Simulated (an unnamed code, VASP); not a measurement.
# Na26F27 (Villiaumite) in two plane-wave programs, part 2 of 2

One calculation is typed for both programs; each brings its own data sets and cutoff. How far apart do they land?  The structure shown is the end of the VASP relaxation below.

VASP 6.6.1 and the unnamed code.

So far: Starting point; VASP: relaxation, PBEsol.

## (3) the unnamed code: single point, PBEsol

Level of this step: the unnamed code beside VASP: Kohn-Sham DFT, plane waves, PBEsol (unnamed code).

The unnamed code runs on its default PAW (the set named soft_2) files.

The same cell, functional, mesh and smearing now go to the unnamed code, which takes its cutoff from its data sets.

input.yaml

```yaml
crystal:
  lattice:
    - [0.0, 6.82466341, 6.82466341]
    - [6.82466341, 0.0, 6.82466341]
    - [6.82466341, 6.82466341, 0.0]
  atoms:
    - { symbol: Na, position: [0.00038209, 0.9997265, 0.32521187] }
    - { symbol: Na, position: [0.99938953, 0.99975606, 0.67446923] }
    - { symbol: Na, position: [0.99942328, 0.32522522, 0.00035506] }
    - { symbol: Na, position: [0.99888288, 0.33339492, 0.33393369] }
    - { symbol: Na, position: [0.99843902, 0.32518889, 0.67536565] }
    - { symbol: Na, position: [0.99978479, 0.6747845, 0.00016906] }
    - { symbol: Na, position: [0.99916371, 0.67490842, 0.32589275] }
    - { symbol: Na, position: [2.738e-05, 0.66588851, 0.66705056] }
    - { symbol: Na, position: [0.32519232, 0.99972203, 0.99986595] }
    - { symbol: Na, position: [0.33368637, 0.99904103, 0.33359066] }
    - { symbol: Na, position: [0.32441206, 0.00074786, 0.67423474] }
    - { symbol: Na, position: [0.33241243, 0.33330536, 0.00045284] }
    - { symbol: Na, position: [0.33197613, 0.33405794, 0.33395861] }
    - { symbol: Na, position: [0.33320687, 0.33461714, 0.66625753] }
    - { symbol: Na, position: [0.32515121, 0.67463074, 7.281e-05] }
    - { symbol: Na, position: [0.33423159, 0.66486178, 0.33496084] }
    - { symbol: Na, position: [0.33412209, 0.6653407, 0.66614342] }
    - { symbol: Na, position: [0.67372838, 0.99921191, 0.00021341] }
    - { symbol: Na, position: [0.67383845, 1.098e-05, 0.32596347] }
    - { symbol: Na, position: [0.66620011, 0.99997584, 0.66631013] }
    - { symbol: Na, position: [0.6739443, 0.3245717, 0.00049675] }
    - { symbol: Na, position: [0.66471516, 0.3341409, 0.33499903] }
    - { symbol: Na, position: [0.66419528, 0.33401638, 0.66613102] }
    - { symbol: Na, position: [0.66624231, 0.66515414, 0.00146575] }
    - { symbol: Na, position: [0.66508225, 0.66492218, 0.3357797] }
    - { symbol: Na, position: [0.66580156, 0.66627061, 0.6674149] }
    - { symbol: F, position: [0.16717342, 0.16646529, 0.16702944] }
    - { symbol: F, position: [0.16610833, 0.16745838, 0.49853589] }
    - { symbol: F, position: [0.17572011, 0.17716185, 0.8231762] }
    - { symbol: F, position: [0.16575853, 0.49937475, 0.16773745] }
    - { symbol: F, position: [0.16520326, 0.50019648, 0.50074148] }
    - { symbol: F, position: [0.16560951, 0.49999832, 0.83441551] }
    - { symbol: F, position: [0.17707797, 0.8227241, 0.17708056] }
    - { symbol: F, position: [0.16656745, 0.83318427, 0.50029885] }
    - { symbol: F, position: [0.17652321, 0.82334051, 0.82306735] }
    - { symbol: F, position: [0.49821149, 0.16664431, 0.16763603] }
    - { symbol: F, position: [0.49866069, 0.1669282, 0.50024098] }
    - { symbol: F, position: [0.49909922, 0.16579817, 0.83408449] }
    - { symbol: F, position: [0.49958726, 0.4994178, 0.16684436] }
    - { symbol: F, position: [0.49928808, 0.49970091, 0.50074696] }
    - { symbol: F, position: [0.49911926, 0.49958552, 0.83451986] }
    - { symbol: F, position: [0.49995527, 0.83257581, 0.16675028] }
    - { symbol: F, position: [0.49975396, 0.83363556, 0.50058163] }
    - { symbol: F, position: [0.50098484, 0.83280271, 0.83299642] }
    - { symbol: F, position: [0.82271083, 0.1765064, 0.17732227] }
    - { symbol: F, position: [0.83306151, 0.16595951, 0.50008426] }
    - { symbol: F, position: [0.82198692, 0.17617469, 0.82348541] }
    - { symbol: F, position: [0.83342899, 0.49921171, 0.16741533] }
    - { symbol: F, position: [0.83247004, 0.49950482, 0.50134397] }
    - { symbol: F, position: [0.83200589, 0.50061012, 0.83370586] }
    - { symbol: F, position: [0.82226133, 0.82304853, 0.17764016] }
    - { symbol: F, position: [0.8327834, 0.83269488, 0.50139771] }
    - { symbol: F, position: [0.83287918, 0.83203934, 0.83333248] }
total_charge: -1
hamiltonian:
  xc: pbesol
  pseudopotentials: { kind: paw }
kpoints:
  mp_grid: { grid: [2, 2, 2] }
scf:
  occupations: { method: gaussian, width: 0.05 }
  n_extra_bands: 17
output:
  forces: true
  eigenvalues: true
```

The run is started by

```
> dft run input.yaml --threads 8 --pin off --max-ram 18432MiB --backend cpu --events-out ev --progress --plain --runs-dir out
```

Numbers of over 12 decimals in the logs are rounded to 6 here.

Log:

```text
scf.n_extra_bands = 17 over 212 filled bands (N_el = 424.0): the run solves 229 bands
Engine: dft, aarch64-unknown-linux-gnu
Pseudopotentials: kind: paw
Pseudopotential: Na, paw, valence charge 9, recommended cutoff 420 eV (normal), Na.paw
Pseudopotential: F, paw, valence charge 7, recommended cutoff 420 eV (normal), F.paw
Functional definition: PBEsol
  exchange = pbesol_x
  correlation = pbesol_c
Crystal: 53 atoms, lattice volume = 635.731 Å³
Basis set: ecut = 420 eV, 12387 PW (Γ), exchange–correlation on 144×144×144 points (8 copies of the dense FFT grid, shifted against one another)
Bands: 229, of which v1, the nominal top of the filled ones, is band 212 counted from 1 (211 counted from 0)
Symmetry: 1 space group operations
Space group: P1 (ITA 1), of the structure as read, at distance tolerance 8.6e-5 Å
k-points: 8
Non-local potential: Na, projectors of the file, l = 0: 3, l = 1: 2, l = 2: 1
Non-local potential: F, projectors of the file, l = 0: 2, l = 1: 2, l = 2: 1
PAW form: soft (Blöchl's): semilocal exchange-correlation on the pseudo side does not see the compensation charge
PAW frozen core: Na, regenerated for the run's functional, and the local potential with it (the file was generated under x = pbe(κ = 0.804, μ = 0.219515), c = pbe(β = 0.066725))
PAW frozen core: F, regenerated for the run's functional, and the local potential with it (the file was generated under x = pbe(κ = 0.804, μ = 0.219515), c = pbe(β = 0.066725))
PAW one-centre angular grid: Na, 110 points (default); XC on 64 Gauss nodes
PAW one-centre angular grid: F, 110 points (default); XC on 64 Gauss nodes
Initial density: superposition of atomic densities (neutral atoms scaled as one to the charged cell's electrons: chi_scale 0, normalization atom), corrected by the library's trained network
Initial wavefunctions: pseudopotential atomic-orbital guess
Functional: x = pbesol(κ = 0.804, μ = 0.123457), c = pbesol(β = 0.046)
SCF iter   1: F=—  HF=-60047.781993 eV  |F-HF|=—  |Δ(HF+E_count)|=         —  Δρ=1.89e-2  dr2=1.29e0  ethr=1.77e-3  ⟨swp⟩=5.5  Hψ=7053  notcnv=0  defer=35
preconditioner: auto → Resta (q_TF=auto, 2.550 Å⁻¹)  ε∞=2.9  [insulator: Δε(μ)=6.162 eV  Ē_g=20.826 eV  σ=0.050 eV  W_gap=1.00  n_scr=168 (ndim 8)  ℏωp=28.4 eV  f_vac=0.124  D(μ)=0.00/eV (n_scr^D=0)  ε∞_Penn≈2.9]
SCF iter   2: F=—  HF=-60047.350484 eV  |F-HF|=—  |Δ(HF+E_count)|=   4.32e-1  Δρ=3.76e-3  dr2=5.42e-2  ethr=3.05e-4  ⟨swp⟩=2.0  Hψ=3774  notcnv=0  defer=77
SCF iter   3: F=—  HF=-60047.339934 eV  |F-HF|=—  |Δ(HF+E_count)|=   1.05e-2  Δρ=1.41e-3  dr2=1.24e-2  ethr=1.28e-5  ⟨swp⟩=3.0  Hψ=4263  notcnv=0  defer=77
SCF iter   4: F=—  HF=-60047.340895 eV  |F-HF|=—  |Δ(HF+E_count)|=   9.61e-4  Δρ=8.58e-4  dr2=4.03e-3  ethr=2.93e-6  ⟨swp⟩=1.0  Hψ=1755  notcnv=0  defer=77
SCF iter   5: F=—  HF=-60047.340681 eV  |F-HF|=—  |Δ(HF+E_count)|=   2.13e-4  Δρ=1.88e-4  dr2=2.41e-4  ethr=9.50e-7  ⟨swp⟩=2.9  Hψ=3904  notcnv=0  defer=77
SCF iter   6: F=—  HF=-60047.340767 eV  |F-HF|=—  |Δ(HF+E_count)|=   8.54e-5  Δρ=4.59e-5  dr2=9.78e-6  ethr=5.69e-8  ⟨swp⟩=2.0  Hψ=3235  notcnv=0  defer=77
SCF iter   7: F=—  HF=-60047.341474 eV  |F-HF|=—  |Δ(HF+E_count)|=   7.07e-4  Δρ=1.11e-5  dr2=7.12e-7  ethr=2.31e-9  ⟨swp⟩=2.0  Hψ=3451  notcnv=0  defer=77
SCF iter   8: F=-60047.341475 eV  HF=-60047.341474 eV  |F-HF|=1.28e-7  |Δ(HF+E_count)|=   6.66e-7  Δρ=3.90e-6  dr2=9.90e-8  ethr=2.36e-11  ⟨swp⟩=8.6  Hψ=6932  notcnv=0
SCF 1 converged in 8 iterations: F = -60047.341475 eV  dr2 = 9.90e-8
  greatest PAW one-centre occupation: 0.999 electrons in one spin orbital (limit 2), on the Na atom at site 15 (counted from 0), in its partial waves of l = 0
SCF converged after 8 iterations
Free energy (F): -60047.341475 eV
Harris-Foulkes:  -60047.341474 eV  (|F-HF|=1.28e-7)
Internal energy: -60047.341475 eV  (E = F + TS)
E sigma→0 (E₀):  -60047.341475 eV
Fermi energy:    4.467475 eV
--- Per-component energies (eV) ---
  E_band       = -6002.241019
  E_kinetic    = 8770.496155
  E_local      = -44664.656376  (includes V_loc(G=0)·N_el)
  E_nonlocal   = 5015.795968
  E_hartree    = 15871.282776
  E_xc         = -3160.795613
  E_vxc        = -4081.011240  (∫ρ·V_xc dr)
  E_paw        = -11818.648792  (= ΣΔE_a)
  E_vpaw       = -2785.482785  (= ΣTr[D̂ρ^β])
  E_aug_tail   = 0.054845  (compensation charges beyond the density's cutoff)
  E_ewald      = -30063.438426
  E_core_change = 2.567989  (= ΣΔE_core)
  E_smearing   = -0.000000  (= −TS)
  E_closure    = 0.000000  (closes the sum)
  E_deformation_potential = -13.300921  (in the stress; not in F)
  Σ components = -60047.341475   (vs F -60047.341475, Δ=0.00e0)
--- Forces (eV/Å), atoms counted from 1 ---
  atom   1  Na     0.02594882     0.01493082    -0.01360073
  atom   2  Na    -0.01662485    -0.01322789     0.00012553
  atom   3  Na     0.02274759     0.00547383     0.01385893
  atom   4  Na     0.00208674    -0.00834764    -0.01118135
  atom   5  Na    -0.00837072    -0.01573379     0.02458821
  atom   6  Na    -0.00687815    -0.00436411    -0.03102655
  atom   7  Na    -0.00506944     0.01962739    -0.02022001
  atom   8  Na     0.00423122     0.00179074     0.01281425
  atom   9  Na     0.00081356     0.01735765     0.01568416
  atom  10  Na    -0.00249307    -0.00027807    -0.01474867
  atom  11  Na    -0.01961563     0.01777710     0.01317707
  atom  12  Na    -0.01249499    -0.00180088     0.01334961
  atom  13  Na    -0.00748638     0.01425552     0.00938961
  atom  14  Na    -0.00756130     0.00359118     0.05575593
  atom  15  Na    -0.01661492     0.01656293    -0.00654602
  atom  16  Na     0.00691066     0.04799507     0.00339930
  atom  17  Na    -0.05351013    -0.00603753    -0.00093576
  atom  18  Na     0.00808635    -0.00621809    -0.01551342
  atom  19  Na     0.01503869     0.00022069    -0.01453178
  atom  20  Na     0.02012644     0.00095870     0.00587643
  atom  21  Na     0.02039999    -0.01314795     0.00078559
  atom  22  Na     0.04635550     0.00501457     0.00519723
  atom  23  Na    -0.00204163    -0.03682070     0.00701706
  atom  24  Na     0.01341994    -0.00410262     0.01451126
[...]
atom  46  F     -0.00958162     0.01936037     0.00068148
  atom  47  F      0.00140358     0.06088618     0.00659395
  atom  48  F     -0.01381025    -0.01694592     0.01778784
  atom  49  F     -0.00705655     0.01119332     0.02469709
  atom  50  F      0.00598912    -0.00201117     0.01325575
  atom  51  F     -0.00886849    -0.00609974     0.05589391
  atom  52  F      0.01082695     0.00407674    -0.00974161
  atom  53  F     -0.00181377    -0.02043274    -0.01078903
  max |Σ_I F_I| component: 4.64e-5 eV/Å
--- Band table (eV; the first three rows and the last of 8) ---
  k-point 0: bands = [... 208 lower, 1.2900, 1.2905, 1.3201, 1.3224, 7.6124, 10.5162, 10.5274, 10.5372, ... 13 higher]
  k-point 1: bands = [... 208 lower, 1.2632, 1.2640, 1.2937, 1.2964, 8.5297, 8.6205, 10.4171, 10.5090, ... 13 higher]
  k-point 2: bands = [... 208 lower, 1.2638, 1.2642, 1.2941, 1.2959, 8.5297, 8.6207, 10.4174, 10.5098, ... 13 higher]
  k-point 7: bands = [... 208 lower, 1.2632, 1.2636, 1.2935, 1.2961, 8.5295, 8.6207, 10.4184, 10.5081, ... 13 higher]
```

Wall time 21 s (8 threads of Arm Neoverse N1, shared host); peak memory 4.7 GiB; 2.6 min of CPU time.

Reading the cycles: dr2 is the Hartree energy of the density residual (eV), the measure of convergence; HF is the Harris–Foulkes estimate of the energy, which meets the free energy F at convergence.

## (4) Side by side

Known differences besides the PAW data sets themselves: the data sets hold 424 valence electrons in the unnamed code (default PAW (the set named soft_2) files) and 216 in VASP; the cutoff is 420 eV in the unnamed code and 400 eV in VASP (PREC = Normal, projectors in real space); the unnamed code makes its cores anew for this functional, VASP keeps those of its PBE data sets; VASP leaves aspherical gradient terms in its spheres out (LASPH is not set), the unnamed code keeps them. Total energies have different zeros and are not compared.

The two programs side by side:

```
              quantity  unnamed  VASP  difference
gap on the k mesh (eV)   6.290  6.259      +0.031
```

At this near-relaxed geometry the largest component of a force difference is 76 meV/Å.

## (5) Looking for the cause

The difference is large enough to ask for its cause, so further runs change the set-up of one program at a time, as the table lists.

```
                                                           run  r.m.s. force difference (meV/Å)
                                                      as above                               18
cores kept as stored, as VASP does, whose cores stay as stored                               18
```

The further unnamed-code run took 36 s on 8 threads of Arm Neoverse N1, shared host.

## (6) What came out

| Quantity | Value |
| --- | --- |
| r.m.s. force difference (single point, PBEsol) | 18 meV/Å |

The r.m.s. force difference is 18 meV/Å (single point, PBEsol), beyond the 12 meV/Å picked in this series as the mark of a large difference. For single point, PBEsol: no further run halves the r.m.s. force difference; only the unnamed code's side was varied. 2 further runs on this material are not shown. Differences of this kind measure data sets and numerical settings, not the functional's error against experiment.

[Lines on the potential files, build, host, timing and source positions are cut from VASP's logs without a mark.]

[Logs are printed without paths, hosts, clocks, repeated set-up lines and the standing remarks that a program may print on its own settings, such as how far it seeks lower states.]

[Hosts, paths, dates, database ids (printed as entryN), source tags and the programs' standing remarks are cut or masked in the printed files.]
